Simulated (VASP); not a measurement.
**K2MnS2: input slips in a magnetic run and what they do**

Some runs on the magnet K2MnS2 get a fault in the input on purpose. Which of them show, and how? The starting structure is a measured crystal structure from the Crystallography Open Database. The reference starts from antiferromagnetic moments, in one pattern that fits into this cell.

Calculated with VASP 6.6.1; Kohn-Sham DFT with plane waves and PAW; PBEsol.

### 1. Starting point

The structure is orthorhombic, space group Ibam (No. 72). The conventional cell has a = 6.932 Å, b = 12.636 Å, c = 6.179 Å, α = 90.00°, β = 90.00°, γ = 90.00°. Mn has 4 S at 2.44 Å nearest. K has 6 S at 3.15 to 3.79 Å and 2 Mn at 3.40 Å and 2 K at 3.76 Å nearest. S has 2 Mn at 2.44 Å and 6 K at 3.15 to 3.79 Å nearest. Farther neighbours and most contacts between anions are not listed.

As a file:

```xyz
10
Lattice="-3.4660 6.3180 3.0895 3.4660 -6.3180 3.0895 3.4660 6.3180 -3.0895" Properties=species:S:1:pos:R:3 pbc="T T T"
Mn    0.0000    0.0000    4.6342
Mn    0.0000    0.0000    1.5448
K     1.0745    8.1856    0.0000
K     2.3915   -1.8676    3.0895
K     1.0745    4.4504    3.0895
K     2.3915    1.8676    0.0000
S     2.1122    5.0102    0.0000
S     1.3538    1.3078    3.0895
S     5.5782    1.3078    0.0000
S    -2.1122    5.0102    3.0895
```

### 2. Reference run

Input file INCAR:

```
SYSTEM = K2MnS2
PREC = Accurate
ENCUT = 400
EDIFF = 1E-06
NELM = 150
ISMEAR = 1
SIGMA = 0.15
LREAL = .FALSE.
ALGO = Normal
GGA = PS
NBANDS = 58
ISPIN = 2
MAGMOM = 4 -4 0 0 0 0 0 0 0 0
LMAXMIX = 4
LORBIT = 11
LWAVE = .FALSE.
LCHARG = .FALSE.
KPAR = 8
```

Input file POSCAR:

```
K2MnS2
1.0
   -3.4660000000      6.3180000000      3.0895000000
    3.4660000000     -6.3180000000      3.0895000000
    3.4660000000      6.3180000000     -3.0895000000
Mn K S
2 4 4
Direct
    0.7500000000      0.7500000000      0.0000000000
    0.2500000000      0.2500000000      0.0000000000
    0.6478000000      0.1550000000      0.8028000000
    0.3522000000      0.8450000000      0.1972000000
    0.8522000000      0.6550000000      0.5072000000
    0.1478000000      0.3450000000      0.4928000000
    0.3965000000      0.3047000000      0.7012000000
    0.6035000000      0.6953000000      0.2988000000
    0.1035000000      0.8047000000      0.9082000000
    0.8965000000      0.1953000000      0.0918000000
```

Input file KPOINTS:

```
Automatic mesh
0
Gamma
6 6 6
0 0 0
```

The projector-augmented-wave data sets are Mn_pv, K_sv and S (PBE family, release 64).

Command:

```console
> mpirun -np 8 vasp_std
```

Output:

```text
[banner, memory and clock lines left out]
running    8 mpi-ranks, on    1 nodes
 distrk:  each k-point on    1 cores,    8 groups
 distr:  one band on    1 cores,    1 groups

 POSCAR found type information on POSCAR MnK S
 POSCAR found :  3 types and      10 ions
|                                                                             |
|           W    W    AA    RRRRR   N    N  II  N    N   GGGG   !!!           |
|           W    W   A  A   R    R  NN   N  II  NN   N  G    G  !!!           |
|           W    W  A    A  R    R  N N  N  II  N N  N  G       !!!           |
|           W WW W  AAAAAA  RRRRR   N  N N  II  N  N N  G  GGG   !            |
|           WW  WW  A    A  R   R   N   NN  II  N   NN  G    G                |
|           W    W  A    A  R    R  N    N  II  N    N   GGGG   !!!           |
|                                                                             |
|     For optimal performance we recommend to set                             |
|       NCORE = 2 up to number-of-cores-per-socket                            |
|     NCORE specifies how many cores store one orbital (NPAR=cpu/NCORE).      |
|     This setting can greatly improve the performance of VASP for DFT.       |
|     The default, NCORE=1 might be grossly inefficient on modern             |
|     multi-core architectures or massively parallel machines. Do your        |
|     Unfortunately you need to use the default for GW and RPA                |
|     calculations (for HF NCORE is supported but not extensively tested      |
|     yet).                                                                   |
|                                                                             |

|                                                                             |
|               ----> ADVICE to this user running VASP <----                  |
|                                                                             |
|     You enforced a specific xc type in the INCAR file but a different       |
|     [... a line on the potential file left out ...]
|     I HOPE YOU KNOW WHAT YOU ARE DOING!                                     |
|                                                                             |

 LDA part: xc-table for (Slater+PW92), standard interpolation
 POSCAR, INCAR and KPOINTS ok, starting setup
 FFT: planning ... GRIDC
 FFT: planning ... GRID_SOFT
 FFT: planning ... GRID
 WAVECAR not read
 entering main loop
       N       E                     dE             d eps       ncg     rms          rms(c)
DAV:   1     0.662230665687E+03    0.66223E+03   -0.37216E+04 11920   0.115E+03
DAV:   2     0.653020569321E+01   -0.65570E+03   -0.62960E+03 11880   0.349E+02
DAV:   3    -0.536564851466E+02   -0.60187E+02   -0.59729E+02 15880   0.995E+01
DAV:   4    -0.556288402537E+02   -0.19724E+01   -0.19627E+01 14000   0.169E+01
DAV:   5    -0.557694115363E+02   -0.14057E+00   -0.14052E+00 18632   0.361E+00    0.173E+01
DAV:   6    -0.527494887506E+02    0.30199E+01   -0.38733E+01 13342   0.346E+01    0.205E+01
DAV:   7    -0.512830865269E+02    0.14664E+01   -0.10688E+01 13302   0.240E+01    0.105E+01
DAV:   8    -0.514091771309E+02   -0.12609E+00   -0.15480E+00 13152   0.393E+00    0.583E+00
DAV:   9    -0.513402957297E+02    0.68881E-01   -0.58833E-01 14338   0.459E+00    0.202E+00
DAV:  10    -0.513612718199E+02   -0.20976E-01   -0.14461E-01 12776   0.229E+00    0.721E-01
DAV:  11    -0.513631684495E+02   -0.18966E-02   -0.24588E-02 13062   0.517E-01    0.406E-01
DAV:  12    -0.513648034365E+02   -0.16350E-02   -0.41935E-03 12504   0.393E-01    0.204E-01
DAV:  13    -0.513656185665E+02   -0.81513E-03   -0.80521E-04 13928   0.102E-01    0.101E-01
DAV:  14    -0.513659986117E+02   -0.38005E-03   -0.36166E-04 12696   0.789E-02    0.484E-02
DAV:  15    -0.513660518603E+02   -0.53249E-04   -0.65834E-05 13760   0.274E-02    0.255E-02
DAV:  16    -0.513660622221E+02   -0.10362E-04   -0.89421E-06 11552   0.151E-02    0.846E-03
DAV:  17    -0.513660647235E+02   -0.25015E-05   -0.42958E-06 10032   0.988E-03    0.368E-03
DAV:  18    -0.513660647212E+02    0.23083E-08   -0.71040E-07  8016   0.392E-03
   1 F= -.51366065E+02 E0= -.51372055E+02  d E =0.179697E-01  mag=     0.0000
```

The job ended after 5.6 min (8 MPI ranks of AMD EPYC 7R43, shared host; peak memory 7.7 GiB; 45 min of CPU time).

The logs omit lines about the potential files and the build; timing stands in the text.

From OUTCAR (step 2):

```text
ion  position               nearest neighbor table
   1  0.750  0.750  0.000-   9 2.44   8 2.44   7 2.44  10 2.44   2 3.09   2 3.09   3 3.40   4 3.40
                             6 3.40   5 3.40
   2  0.250  0.250  0.000-  10 2.44   8 2.44   7 2.44   9 2.44   1 3.09   1 3.09   3 3.40   4 3.40
                             5 3.40   6 3.40
   3  0.648  0.155  0.803-  10 3.15   8 3.24   1 3.40   2 3.40   6 3.76   6 3.76
   4  0.352  0.845  0.197-   9 3.15   7 3.24   1 3.40   2 3.40   5 3.76   5 3.76
   5  0.852  0.655  0.507-   8 3.15  10 3.24   2 3.40   1 3.40   4 3.76   4 3.76
   6  0.148  0.345  0.493-   7 3.15   9 3.24   1 3.40   2 3.40   3 3.76   3 3.76
   7  0.397  0.305  0.701-   1 2.44   2 2.44   6 3.15   4 3.24
   8  0.603  0.695  0.299-   1 2.44   2 2.44   5 3.15   3 3.24
   9  0.103  0.805  0.908-   1 2.44   2 2.44   4 3.15   6 3.24
  10  0.897  0.195  0.092-   2 2.44   1 2.44   3 3.15   5 3.24

  LATTYP: Found a body centered orthorhombic cell.
 ALAT       =     6.1790000000
 B/A-ratio  =     1.1218643793
 C/A-ratio  =     2.0449910989

 Subroutine GETGRP returns: Found  8 space group operations
 (whereof  4 operations were pure point group operations)

The static configuration has the point symmetry C_2h.
 The point group associated with its full space group is D_2h.

 Found     46 irreducible k-points:

   k-points           NKPTS =     46   k-points in BZ     NKDIM =     46   number of bands    NBANDS=     58

   dimension x,y,z NGX =    54 NGY =   54 NGZ =   54
   dimension x,y,z NGXF=   108 NGYF=  108 NGZF=  108

   ENCUT  =  400.0 eV  29.40 Ry    5.42 a.u.  12.79 12.79 12.79*2*pi/ulx,y,z

   NELECT =      86.0000    total number of electrons

 k-points in reciprocal lattice and weights: Automatic mesh
   0.00000000  0.00000000  0.00000000       0.005
   0.16666667  0.00000000 -0.00000000       0.019
   0.33333333 -0.00000000  0.00000000       0.019
   0.50000000  0.00000000 -0.00000000       0.009
   0.00000000  0.16666667  0.00000000       0.019
   0.16666667  0.16666667  0.00000000       0.037
   0.33333333  0.16666667  0.00000000       0.037
   0.50000000  0.16666667  0.00000000       0.037
  -0.33333333  0.16666667  0.00000000       0.037
[...]
-0.33333333 -0.33333333  0.33333333       0.009
   0.50000000  0.50000000  0.50000000       0.005

 average (electrostatic) potential at core
       1 -72.0468       2 -72.0468       3 -35.3113       4 -35.3113       5 -35.3113
       6 -35.3113       7 -88.6952       8 -88.6952       9 -88.6952      10 -88.6952

 E-fermi :   1.6772

 spin component 1
 k-point     1 :       0.0000    0.0000    0.0000
  band No.  band energies     occupation
    ...
     39       0.4718      1.00000
     40       0.6366      1.00000
     41       1.1426      1.00000
     42       1.4650      1.03122
     43       1.5477      1.00442
     44       3.6537     -0.00000
     45       3.8181     -0.00000
     46       3.9617     -0.00000
     47       4.0660     -0.00000
     48       4.1055     -0.00000
    ...

 k-point     2 :       0.1667    0.0000   -0.0000
  band No.  band energies     occupation
    ...
     39       0.4728      1.00000
     40       0.7985      1.00000
     41       1.0561      1.00000
     42       1.4709      1.03263
     43       1.5690      0.96712
     44       3.7921     -0.00000
     45       3.8756     -0.00000
     46       3.9316     -0.00000
     47       4.0510     -0.00000
     48       4.1440     -0.00000
    ...

 k-point     3 :       0.3333   -0.0000    0.0000
  band No.  band energies     occupation
    ...
     39       0.6048      1.00000
     40       0.9012      1.00000
     41       0.9672      1.00000
     42       1.5030      1.03478
     43       1.6080      0.84816
     44       3.8332     -0.00000
     45       3.9119     -0.00000
     46       3.9868     -0.00000
     47       4.0279     -0.00000
     48       4.1370     -0.00000
    ...

 k-point     4 :       0.5000    0.0000   -0.0000
  band No.  band energies     occupation
    ...
     39       0.6655      1.00000
     40       0.8811      1.00000
     41       0.9923      1.00000
     42       1.5311      1.02215
     43       1.6188      0.80312
     44       3.8205     -0.00000
     45       3.9521     -0.00000
     46       3.9971     -0.00000
     47       3.9999     -0.00000
     48       4.1313     -0.00000
    ...

 k-point     5 :       0.0000    0.1667    0.0000
  band No.  band energies     occupation
    ...
     39       0.4706      1.00000
     40       0.8273      1.00000
     41       1.0537      1.00000
     42       1.4374      1.02314
     43       1.5647      0.97603
     44       3.8329     -0.00000
     45       3.8783     -0.00000
     46       3.9383     -0.00000
     47       4.0762     -0.00000
     48       4.1113     -0.00000
    ...

 k-point     6 :       0.1667    0.1667    0.0000
  band No.  band energies     occupation
    ...
     39       0.6137      1.00000
     40       0.9216      1.00000
     41       0.9760      1.00000
     42       1.4902      1.03539
     43       1.6085      0.84620
     44       3.8721     -0.00000
     45       3.9244     -0.00000
     46       3.9692     -0.00000
     47       4.0695     -0.00000
     48       4.0900     -0.00000
    ...

  Total       -3.5263601     -3.5607654     -6.0482985     -0.0000000      0.0000000      0.0000000
  in kB      -20.8776141    -21.0813090    -35.8086070     -0.0000000      0.0000000      0.0000000
  external PRESSURE =     -25.9225100 kB  Pullay stress =       0.0000000 kB

  energy-cutoff  :      400.00
  volume of cell :      270.62
      direct lattice vectors                 reciprocal lattice vectors
    -3.466000000  6.318000000  3.089500000     0.000000000  0.079138968  0.161838485
     3.466000000 -6.318000000  3.089500000     0.144258511  0.000000000  0.161838485
     3.466000000  6.318000000 -3.089500000     0.144258511  0.079138968  0.000000000

 POSITION                                       TOTAL-FORCE (eV/Angst)
 -----------------------------------------------------------------------------------
      0.00000      0.00000      4.63425        -0.000000      0.000000      0.000000
      0.00000      0.00000      1.54475         0.000000      0.000000      0.000000
      1.07446      8.18560      0.00000         0.063504     -0.059089      0.000000
      2.39154     -1.86760      3.08950        -0.063504      0.059089      0.000000
      1.07446      4.45040      3.08950         0.063504      0.059089      0.000000
      2.39154      1.86760     -0.00000        -0.063504     -0.059089      0.000000
      2.11218      5.01017     -0.00000         0.415064      0.442014      0.000000
      1.35382      1.30783      3.08950        -0.415064     -0.442014     -0.000000
      5.57818      1.30783     -0.00000         0.415064     -0.442014     -0.000000
     -2.11218      5.01017      3.08950        -0.415064      0.442014      0.000000
 -----------------------------------------------------------------------------------
    total drift:                                0.000000     -0.000000      0.000000

  FREE ENERGIE OF THE ION-ELECTRON SYSTEM (eV)
  ---------------------------------------------------
  free  energy   TOTEN  =       -51.3660647212 eV

  energy  without entropy=      -51.3840344697  energy(sigma->0) =      -51.37205464

 total charge
# of ion       s       p       d       tot
------------------------------------------
    1        0.264   6.221   4.967  11.452
    2        0.264   6.221   4.967  11.452
    3        1.960   5.563   0.032   7.556
    4        1.960   5.563   0.032   7.556
    5        1.960   5.563   0.032   7.556
    6        1.960   5.563   0.032   7.556
    7        1.313   2.383   0.000   3.696
    8        1.313   2.383   0.000   3.696
    9        1.313   2.383   0.000   3.696
   10        1.313   2.383   0.000   3.696
--------------------------------------------------
tot         13.619  44.227  10.064  67.910

 magnetization (x)
# of ion       s       p       d       tot
------------------------------------------
    1        0.029   0.050   3.918   3.997
    2       -0.029  -0.050  -3.918  -3.997
    3        0.000   0.000   0.000   0.000
    4        0.000   0.000   0.000   0.000
    5        0.000   0.000   0.000   0.000
    6        0.000   0.000   0.000   0.000
    7        0.000   0.000   0.000   0.000
    8        0.000   0.000   0.000   0.000
    9        0.000   0.000   0.000   0.000
   10        0.000   0.000   0.000   0.000
--------------------------------------------------
tot          0.000   0.000   0.000   0.000

[... 1 further part left out ...]
```

The PAW data sets were made with PBE, which is usual practice but a small mismatch for other functionals. At this level the cell is under a tension of 2.6 GPa, so at these settings it is away from equilibrium. Methfessel-Paxton smearing is not meant for a cell with a gap.

Reference: the moments inside the Mn spheres have a mean size of 4.00 μB, and the cell carries 0.00 μB, with a gap of 2.02 eV on the mesh.

### 3. Run with starting moments of zero

A slip made on purpose: starting moments of zero. Against step 2 the input has MAGMOM = 0 0 0 0 0 0 0 0 0 0 (also changed: NELM).

Changes to INCAR since step 2:

```diff
@@ -4,3 +4,3 @@
 EDIFF = 1E-06
-NELM = 150
+NELM = 60
 ISMEAR = 1
@@ -12,3 +12,3 @@
 ISPIN = 2
-MAGMOM = 4 -4 0 0 0 0 0 0 0 0
+MAGMOM = 0 0 0 0 0 0 0 0 0 0
 LMAXMIX = 4
```

POSCAR is that of step 2.

KPOINTS is that of step 2.

Command:

```console
> mpirun -np 8 vasp_std
```

Output:

```text
[banner, memory and clock lines left out]
running    8 mpi-ranks, on    1 nodes
[...]
[... a notice as in an earlier step ...]

 [... a notice as in an earlier step ...]

 LDA part: xc-table for (Slater+PW92), standard interpolation
 POSCAR, INCAR and KPOINTS ok, starting setup
[...]
entering main loop
       N       E                     dE             d eps       ncg     rms          rms(c)
DAV:   1     0.660728097823E+03    0.66073E+03   -0.37238E+04 11936   0.115E+03
DAV:   2     0.107121615481E+02   -0.65002E+03   -0.62301E+03 11788   0.349E+02
DAV:   3    -0.501980285760E+02   -0.60910E+02   -0.60186E+02 15928   0.992E+01
DAV:   4    -0.523367801417E+02   -0.21388E+01   -0.21216E+01 14408   0.170E+01
[...]
DAV:  22    -0.471444064970E+02   -0.10020E-03   -0.19274E-05 11312   0.301E-02    0.823E-03
DAV:  23    -0.471444122277E+02   -0.57307E-05   -0.42552E-06  9414   0.995E-03    0.387E-03
DAV:  24    -0.471444122213E+02    0.63737E-08   -0.95001E-07  7790   0.445E-03
   1 F= -.47144412E+02 E0= -.47139998E+02  d E =-.132420E-01  mag=    -0.0001
```

It took 6.2 min on 8 MPI ranks; peak memory 7.7 GiB; 49 min of CPU time.

OUTCAR, selected parts (step 3):

```text
  Total       -9.8627972     -9.2817114    -17.3207415      0.0000000      0.0000000      0.0000000
  in kB      -58.3921297    -54.9518442   -102.5464646      0.0000000      0.0000000      0.0000000
  external PRESSURE =     -71.9634795 kB  Pullay stress =       0.0000000 kB

 POSITION                                       TOTAL-FORCE (eV/Angst)
 -----------------------------------------------------------------------------------
      0.00000      0.00000      4.63425         0.000000     -0.000000     -0.000000
      0.00000      0.00000      1.54475         0.000000     -0.000000     -0.000000
      1.07446      8.18560      0.00000         0.117624     -0.112396     -0.000000
      2.39154     -1.86760      3.08950        -0.117624      0.112396     -0.000000
      1.07446      4.45040      3.08950         0.117624      0.112396     -0.000000
      2.39154      1.86760     -0.00000        -0.117624     -0.112396     -0.000000
      2.11218      5.01017     -0.00000         1.491854      1.443019     -0.000000
      1.35382      1.30783      3.08950        -1.491854     -1.443019      0.000000
      5.57818      1.30783     -0.00000         1.491854     -1.443019     -0.000000
     -2.11218      5.01017      3.08950        -1.491854      1.443019     -0.000000
 -----------------------------------------------------------------------------------
    total drift:                                0.000000     -0.000000      0.000000

  FREE ENERGIE OF THE ION-ELECTRON SYSTEM (eV)
  ---------------------------------------------------
  free  energy   TOTEN  =       -47.1444122213 eV

  energy  without entropy=      -47.1311702063  energy(sigma->0) =      -47.13999822

 magnetization (x)
# of ion       s       p       d       tot
------------------------------------------
    1        0.000   0.000   0.000   0.000
    2        0.000   0.000   0.000   0.000
    3        0.000   0.000   0.000   0.000
    4        0.000   0.000   0.000   0.000
    5        0.000   0.000   0.000   0.000
    6        0.000   0.000   0.000   0.000
    7       -0.000   0.000   0.000   0.000
    8       -0.000   0.000   0.000   0.000
    9       -0.000   0.000   0.000   0.000
   10       -0.000   0.000   0.000   0.000
--------------------------------------------------
tot          0.000   0.000   0.000   0.000

[... 2 parts as in an earlier step ...]

[... 1 further part left out ...]
[key lines of the parts left out:]
E-fermi :   2.6129
```

Starting moments of zero: the moments inside the Mn spheres have a mean size of 0.00 μB, and the cell carries 0.00 μB, with no gap.

(Continued in part 2 of 2.)

[Lines on the potential files, build, host, timing and source positions are cut from VASP's logs without a mark.]

[Logs are printed without paths, hosts, clocks, repeated set-up lines and the standing remarks that a program may print on its own settings, such as how far it seeks lower states.]

[Hosts, paths, dates, database ids (printed as entryN), source tags and the programs' standing remarks are cut or masked in the printed files.]
